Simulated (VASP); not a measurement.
# GdB2 (P6/mmm) in VASP: notebook

Aim: see how the results for GdB2 move with the level of theory and the settings. Levels: LDA+U, PBE+D3. Tasks: relaxation of cell and atoms, equation of state.

Everything below comes from runs of VASP 6.6.1. Logs are shortened: lines on timing, memory, paths and dates and some standing lists are left out, and cuts for length are marked.

**1. The structure**

It takes space group P6/mmm (No. 191, hexagonal). Conventional cell: a = 3.302 Å, b = 3.302 Å, c = 3.946 Å, α = 90.00°, β = 90.00°, γ = 120.00°. Gd (site symmetry 6/mmm) is surrounded by 12 B at 2.74 Å. B (site symmetry -6m2) has 3 B at 1.91 Å as nearest neighbours.

The cell comes from a database or a generator and needn't be the stable form of this composition.

**2. Relaxation of cell and atoms, LDA+U, collinear spin, ferromagnetic start, spin-orbit coupling**

INCAR reads:

```
SYSTEM = GdB2
ALGO = Fast ; EDIFF = 1E-7
EDIFFG = -0.01 ; ENCUT = 680
GGA = CA ; GGA_COMPAT = .False.
IBRION = 2 ; ISIF = 3
ISMEAR = 0 ; LASPH = .True.
LCHARG = .False. ; LDAU = .True.
LDAUJ = 0 0 ; LDAUL = 3 -1
LDAUPRINT = 1 ; LDAUTYPE = 2
LDAUU = 6 0 ; LMAXMIX = 6
LORBIT = 11 ; LORBMOM = .True.
LREAL = .False. ; LSORBIT = .True.
LWAVE = .False. ; MAGMOM = 4.95 4.95 0 0 0 0 0 0 0
NELM = 120 ; NSW = 40
PREC = Accurate ; SIGMA = 0.05
```

KPOINTS reads:

```
k-points
0
Gamma
  7 7 5
  0 0 0
```

POSCAR reads:

```
GdB2
3.302
    1.000009103240      0.000000000000      0.000000000000
   -0.500004551605      0.866033287402      0.000000000000
    0.000000000000      0.000000000000      1.195038461538
Gd B
1 2
Direct
    0.0000000000      0.0000000000      0.0000000000
    0.3333333333      0.6666666667      0.5000000000
    0.6666666667      0.3333333333      0.5000000000
```

Potentials or basis: VASP PAW PBE potentials, release 64 (Gd_3, B), 4f in core.

The run is started by

```bash
$ cat potpaw_PBE.64/Gd_3/POTCAR potpaw_PBE.64/B/POTCAR > POTCAR
$ mpirun -np 1 vasp_ncl > vasp.out
```

OUTCAR:

```text
SYSTEM = GdB2
   EDIFF = 1E-7
   EDIFFG = -0.01
   ENCUT = 680
   GGA = CA
   IBRION = 2
   ISIF = 3
   ISMEAR = 0
   LASPH = .True.
   LORBIT = 11
   LREAL = .False.
   LSORBIT = .True.
   NELM = 120
   NSW = 40
   PREC = Accurate

 ion  position               nearest neighbor table
   1  0.000  0.000  0.000-   2 2.74   3 2.74   2 2.74   3 2.74   2 2.74   2 2.74   3 2.74   3 2.74
                             3 2.74   3 2.74   2 2.74   2 2.74
   2  0.333  0.667  0.500-   3 1.91   3 1.91   3 1.91   1 2.74   1 2.74   1 2.74   1 2.74   1 2.74
                             1 2.74
   3  0.667  0.333  0.500-   2 1.91   2 1.91   2 1.91   1 2.74   1 2.74   1 2.74   1 2.74   1 2.74
                             1 2.74

  LATTYP: Found a hexagonal cell.
 ALAT       =     3.3020300589
 C/A-ratio  =     1.1950275829

  Lattice vectors:

 A1 = (   3.3020300589,   0.0000000000,   0.0000000000)
 A2 = (  -1.6510150294,   2.8596419150,   0.0000000000)
 A3 = (   0.0000000000,   0.0000000000,   3.9460170000)

Analysis of symmetry for initial positions (statically):
=====================================================================
 Subroutine PRICEL returns:
 Original cell was already a primitive cell.

 Routine SETGRP: Setting up the symmetry group for a
 hexagonal supercell.

 Subroutine GETGRP returns: Found 24 space group operations
 (whereof 24 operations were pure point group operations)
 out of a pool of 24 trial point group operations.

The static configuration has the point symmetry D_6h.

Analysis of symmetry for dynamics (positions and initial velocities):
=====================================================================
 Subroutine PRICEL returns:
 Original cell was already a primitive cell.

 Routine SETGRP: Setting up the symmetry group for a
 hexagonal supercell.

 Subroutine GETGRP returns: Found 24 space group operations
 (whereof 24 operations were pure point group operations)
 out of a pool of 24 trial point group operations.

The dynamic configuration has the point symmetry D_6h.

Analysis of structural, dynamic, and magnetic symmetry:
=====================================================================
 Subroutine PRICEL returns:
 Original cell was already a primitive cell.

 Routine SETGRP: Setting up the symmetry group for a
 hexagonal supercell.

 Subroutine GETGRP returns: Found  2 space group operations
 (whereof  2 operations were pure point group operations)
 out of a pool of 24 trial point group operations.
[... 1214 lines left out ...]
  -------------------------------------------------------------------------------------
  Total       -0.0128861     -0.0132985     -0.0153506     -0.0000013     -0.0000008      0.0000004
  in kB       -0.5848474     -0.6035641     -0.6966999     -0.0000580     -0.0000374      0.0000162
  external PRESSURE =      -0.6283705 kB  Pullay stress =       0.0000000 kB
[... 18 lines left out ...]
  FREE ENERGIE OF THE ION-ELECTRON SYSTEM (eV)
  ---------------------------------------------------
  free  energy   TOTEN  =       -21.8839855917 eV

  energy  without entropy=      -21.8788465594  energy(sigma->0) =      -21.88141608

 reached required accuracy - stopping structural energy minimisation

 orbital moment (x)

 # of ion     p       d       tot
 ----------------------------------------
  1         0.000  -0.000   0.000
  2        -0.000   0.000  -0.000
  3        -0.000   0.000  -0.000
 ----------------------------------------
            0.000  -0.000  -0.000

 orbital moment (y)

 # of ion     p       d       tot
 ----------------------------------------
  1         0.000  -0.000  -0.000
  2         0.000   0.000   0.000
  3         0.000   0.000   0.000
 ----------------------------------------
            0.000  -0.000  -0.000

 orbital moment (z)

 # of ion     p       d       tot
 ----------------------------------------
  1        -0.000   0.000   0.000
  2        -0.000   0.000  -0.000
  3        -0.000   0.000  -0.000
 ----------------------------------------
           -0.000   0.000   0.000

 Spin-Orbit-Coupling matrix elements

 Ion:    1  E_soc:     -0.5112075
 l=   1
     0.0000000    -0.0827570    -0.0845802
    -0.0827570     0.0000000    -0.0827559
    -0.0845802    -0.0827559     0.0000000
 l=   2
     0.0000000    -0.0004093     0.0000000    -0.0004093    -0.0016847
    -0.0004093     0.0000000    -0.0009139    -0.0003611    -0.0004093
     0.0000000    -0.0009139     0.0000000    -0.0009139     0.0000000
    -0.0004093    -0.0003611    -0.0009139     0.0000000    -0.0004093
    -0.0016847    -0.0004093     0.0000000    -0.0004093     0.0000000
 l=   3
     0.0000000     0.0000000     0.0000000     0.0000000     0.0000000     0.0000000     0.0000000
     0.0000000     0.0000000     0.0000000     0.0000000     0.0000000     0.0000000     0.0000000
     0.0000000     0.0000000     0.0000000     0.0000000     0.0000000     0.0000000     0.0000000
     0.0000000     0.0000000     0.0000000     0.0000000     0.0000000     0.0000000     0.0000000
[... 29 lines left out ...]
 l=   2
     0.0000000     0.0000000     0.0000000     0.0000000     0.0000000
     0.0000000     0.0000000     0.0000000     0.0000000     0.0000000
     0.0000000     0.0000000     0.0000000     0.0000000     0.0000000
     0.0000000     0.0000000     0.0000000     0.0000000     0.0000000
     0.0000000     0.0000000     0.0000000     0.0000000     0.0000000
 l=   3
     0.0000000     0.0000000     0.0000000     0.0000000     0.0000000     0.0000000     0.0000000
     0.0000000     0.0000000     0.0000000     0.0000000     0.0000000     0.0000000     0.0000000
     0.0000000     0.0000000     0.0000000     0.0000000     0.0000000     0.0000000     0.0000000
     0.0000000     0.0000000     0.0000000     0.0000000     0.0000000     0.0000000     0.0000000
     0.0000000     0.0000000     0.0000000     0.0000000     0.0000000     0.0000000     0.0000000
     0.0000000     0.0000000     0.0000000     0.0000000     0.0000000     0.0000000     0.0000000
     0.0000000     0.0000000     0.0000000     0.0000000     0.0000000     0.0000000     0.0000000

 total charge

# of ion       s       p       d       tot
------------------------------------------
    1        0.295   6.667   1.629   8.591
    2        0.659   1.162   0.000   1.821
    3        0.659   1.162   0.000   1.821
--------------------------------------------------
tot          1.613   8.991   1.629  12.232

 magnetization (x)

# of ion       s       p       d       tot
------------------------------------------
    1       -0.000  -0.000  -0.000  -0.000
    2        0.000  -0.000   0.000  -0.000
    3        0.000  -0.000   0.000  -0.000
--------------------------------------------------
tot         -0.000  -0.000  -0.000  -0.000

 magnetization (y)

# of ion       s       p       d       tot
------------------------------------------
    1       -0.000  -0.000  -0.000  -0.000
    2        0.000  -0.000   0.000  -0.000
    3        0.000  -0.000   0.000  -0.000
--------------------------------------------------
tot         -0.000  -0.000  -0.000  -0.000

 magnetization (z)

# of ion       s       p       d       tot
------------------------------------------
    1        0.000  -0.000  -0.000  -0.000
    2        0.000   0.000   0.000   0.000
    3        0.000   0.000   0.000   0.000
--------------------------------------------------
tot          0.000  -0.000  -0.000  -0.000
```

It took 19 min on 1 thread of Intel Xeon Platinum 8488C (Sapphire Rapids), shared host; peak memory 0.43 GiB.

Results:

| Quantity | Value |
| --- | --- |
| Free energy | -21.8840 eV |
| Relaxed volume | 11.77 Å³/atom |
| Relaxed cell | a = 3.239 Å, b = 3.239 Å, c = 3.885 Å, α = 90.00°, β = 90.00°, γ = 120.00° |
| Space group after relaxing (to 0.05 Å) | P6/mmm (No. 191) |
| Energy gained by relaxing | 13.1 meV/atom |
| Ionic steps | 8 |
| Pressure after relaxing | -0.1 GPa |
| Net moment | 0.00 μB per cell |
| Valence electrons inside the program's atomic spheres | Gd 8.59; B 1.82 |

Step by step:
```tsv
step	energy change (eV)	largest force (eV/Å)	pressure (GPa)	volume (Å³)
1	0.0000	0.0000	-6.43	37.26
2	-0.0331	0.0000	2.92	34.64
3	-0.0387	0.0000	-0.26	35.36
4	-0.0388	0.0000	-0.05	35.31
5	-0.0388	0.0000	0.11	35.27
6	-0.0392	0.0003	0.16	35.24
7	-0.0392	0.0003	0.17	35.24
8	-0.0392	0.0001	-0.06	35.30
```

Final structure:
```yaml
crystal:
  lattice:
    - [3.23906, 0.00000, 0.00000]
    - [-1.61953, 2.80509, 0.00000]
    - [0.00000, 0.00000, 3.88530]
  atoms:
    - { symbol: Gd, position: [0.00000, 0.00000, 0.00000] }
    - { symbol: B, position: [0.33334, 0.66667, 0.50000] }
    - { symbol: B, position: [0.66666, 0.33333, 0.50000] }
```

Moments on the atoms (μB; x, y, z):
```
Gd  0.00 0.00 0.00
B   0.00 0.00 0.00
B   0.00 0.00 0.00
```

Caveat: U is put on an f shell that these potentials keep in the core, so it has next to no effect; the PAW data sets were made with another functional, which shifts forces and pressure a little; the 4f electrons are frozen in the core as for a trivalent ion, so they carry no moment and show no levels. The state reached can hang on the start; a lower one may exist.

**3. Equation of state, PBE+D3, collinear spin, antiferromagnetic start**

run.py reads:

```python
from ase.calculators.vasp import Vasp
from ase.eos import EquationOfState
from ase.io import Trajectory
from ase.io import read
from ase.units import GPa

atoms = read('POSCAR')
atoms.set_initial_magnetic_moments([7.0, -7.0, 0.0, 0.0, 0.0, 0.0])
calc = Vasp(
    directory='calc',
    xc='pbe',
    pp='PBE',
    setups='recommended',
    prec='Accurate',
    encut=520,
    ediff=1e-06,
    ismear=0,
    sigma=0.05,
    lreal=False,
    lasph=True,
    nelm=120,
    algo='Normal',
    isif=2,
    lwave=False,
    lcharg=False,
    ispin=2,
    lorbit=11,
    lmaxmix=6,
    ivdw=11,
    kpts=[9, 9, 4],
    gamma=True,
)
atoms.calc = calc
cell = atoms.cell.copy()
volumes, energies = [], []
traj = Trajectory('eos.traj', 'w')
for x in [0.94, 0.96, 0.98, 1.0, 1.02, 1.04, 1.06]:
    atoms.set_cell(cell * x ** (1 / 3), scale_atoms=True)
    volumes.append(atoms.get_volume())
    energies.append(atoms.get_potential_energy())
    traj.write(atoms)
    print(f'{x:5.2f} {volumes[-1]:12.5f} {energies[-1]:14.6f}')

v0, e0, B = EquationOfState(volumes, energies, eos='sj').fit()
print(f'V0 = {v0:.4f} A^3, E0 = {e0:.6f} eV, B = {B / GPa:.2f} GPa')
```

POSCAR reads:

```
GdB2
1.0
    3.3020300589      0.0000000000      0.0000000000
   -1.6510150294      2.8596419150      0.0000000000
    0.0000000000      0.0000000000      7.8920340000
Gd B
2 4
Direct
    0.0000000000      0.0000000000      0.0000000000
    0.0000000000      0.0000000000      0.5000000000
    0.3333333333      0.6666666667      0.2500000000
    0.3333333333      0.6666666667      0.7500000000
    0.6666666667      0.3333333333      0.2500000000
    0.6666666667      0.3333333333      0.7500000000
```

Potentials or basis: VASP PAW PBE potentials, release 64 (Gd_3, B), 4f in core.

The run is started by

```bash
$ python run.py
```

Log:

```text
0.94     70.05022     -40.517274
 0.96     71.54065     -40.560522
 0.98     73.03108     -40.568866
 1.00     74.52151     -40.545825
 1.02     76.01194     -40.497400
 1.04     77.50237     -40.425105
 1.06     78.99280     -40.329175
V0 = 72.6768 A^3, E0 = -40.569472 eV, B = 163.85 GPa
```

OUTCAR:

```text
ENCUT = 520.000000
   EDIFF = 1.00e-06
   GGA = PE
   PREC = Accurate
   ISIF = 2
   ISMEAR = 0
   ISPIN = 2
[... 1376 lines left out ...]
    4        0.649   1.080   0.000   1.729
    5        0.649   1.080   0.000   1.729
    6        0.649   1.080   0.000   1.729
--------------------------------------------------
tot          3.125  17.452   2.701  23.278

 magnetization (x)

# of ion       s       p       d       tot
------------------------------------------
    1       -0.000  -0.000  -0.000  -0.000
    2        0.000   0.000   0.000   0.000
    3        0.000   0.000   0.000   0.000
    4        0.000   0.000   0.000   0.000
    5        0.000   0.000   0.000   0.000
    6        0.000   0.000   0.000   0.000
--------------------------------------------------
tot          0.000   0.000   0.000   0.000
```

INCAR:

```text
ENCUT = 520.000000
SIGMA = 0.050000
EDIFF = 1.00e-06
ALGO = Normal
GGA = PE
PREC = Accurate
ISIF = 2
ISMEAR = 0
ISPIN = 2
LMAXMIX = 6
LORBIT = 11
NELM = 120
IVDW = 11
LASPH = .TRUE.
LCHARG = .FALSE.
LWAVE = .FALSE.
LREAL = .FALSE.
MAGMOM = 1*7.0000 1*-7.0000 4*0.0000
```

It took 8.6 min on 1 thread of Intel Xeon Platinum 8488C (Sapphire Rapids), shared host; peak memory 0.29 GiB.

Results:

```yaml
Equilibrium_volume: 12.11 Å³/atom
Bulk_modulus_at_fixed_shape_and_positions: 164 GPa
Pressure_derivative_of_the_bulk_modulus: "4.7 (rough: it moves with the points fitted)"
```

Energy against volume, from the lowest point:
| volume (Å³/atom) | energy (meV/atom) |
| --- | --- |
| 11.675 | 8.60 |
| 11.923 | 1.39 |
| 12.172 | 0.00 |
| 12.420 | 3.84 |
| 12.669 | 11.91 |
| 12.917 | 23.96 |
| 13.165 | 39.95 |

Caveat: the cell was scaled at fixed shape and fractional positions, which overstates the stiffness of a crystal with free parameters, most of all of layers and chains; spin-orbit coupling is left out, which moves the levels of the heavy elements; the 4f electrons are frozen in the core as for a trivalent ion, so they carry no moment and show no levels. The state reached can hang on the start; a lower one may exist.

**4. For comparison**

An earlier run on the cell as given: functional PBE; potentials or basis VASP PAW PBE potentials, release 64 (Gd, B); cutoff 520 eV; k mesh 9 × 9 × 7; occupations fermi-dirac, width 0.05 eV; collinear spin, ferromagnetic start; starting moments [7.0, 0.0, 0.0] μB.

* Pressure: -0.4 GPa
* Band gap on the k mesh: none (metal or under the smearing width)
* Net moment: 7.21 μB per cell
* Site moments: Gd +6.85; B -0.01 μB
* Valence electrons inside the program's atomic spheres: Gd 15.31; B 1.78

**5. Summary**

| task | level | potentials or basis | spin | U | cell | k mesh | cutoff (eV) | smearing | supercell matrix | pressure (GPa) | moment (μB) |
| --- | --- | --- | --- | --- | --- | --- | --- | --- | --- | --- | --- |
| relaxation of cell and atoms | LDA+U | VASP PAW PBE potentials, release 64 (Gd_3, B), 4f in core | collinear, ferromagnetic start, SOC | Gd f U = 6 eV | relaxed | 7 × 7 × 5 | 680 | gaussian 0.05 eV | - | -0.1 | 0.00 |
| equation of state | PBE+D3 | VASP PAW PBE potentials, release 64 (Gd_3, B), 4f in core | collinear, antiferromagnetic start | - | as given | 9 × 9 × 4 | 520 | gaussian 0.05 eV | [1, 0, 0, 0, 1, 0, 0, 0, 2] | - | - |
| single point | PBE | VASP PAW PBE potentials, release 64 (Gd, B) | collinear, ferromagnetic start | - | as given | 9 × 9 × 7 | 520 | fermi-dirac 0.05 eV | - | -0.4 | 7.21 |

Caveats: the 4f electrons are frozen in the core as for a trivalent ion, so they carry no moment and show no levels (some runs); spin-orbit coupling is left out, which moves the levels of the heavy elements (some runs); U is put on an f shell that these potentials keep in the core, so it has next to no effect (some runs); the PAW data sets were made with another functional, which shifts forces and pressure a little (some runs); the cell was scaled at fixed shape and fractional positions, which overstates the stiffness of a crystal with free parameters, most of all of layers and chains (some runs); a cell with one magnetic atom can't hold antiferromagnetic order, which such compounds often take (some runs); without U or exact exchange the f levels are misplaced, which can shift volumes (some runs).

Total energies depend on the potentials used, so only differences within one code and one set of settings carry meaning.
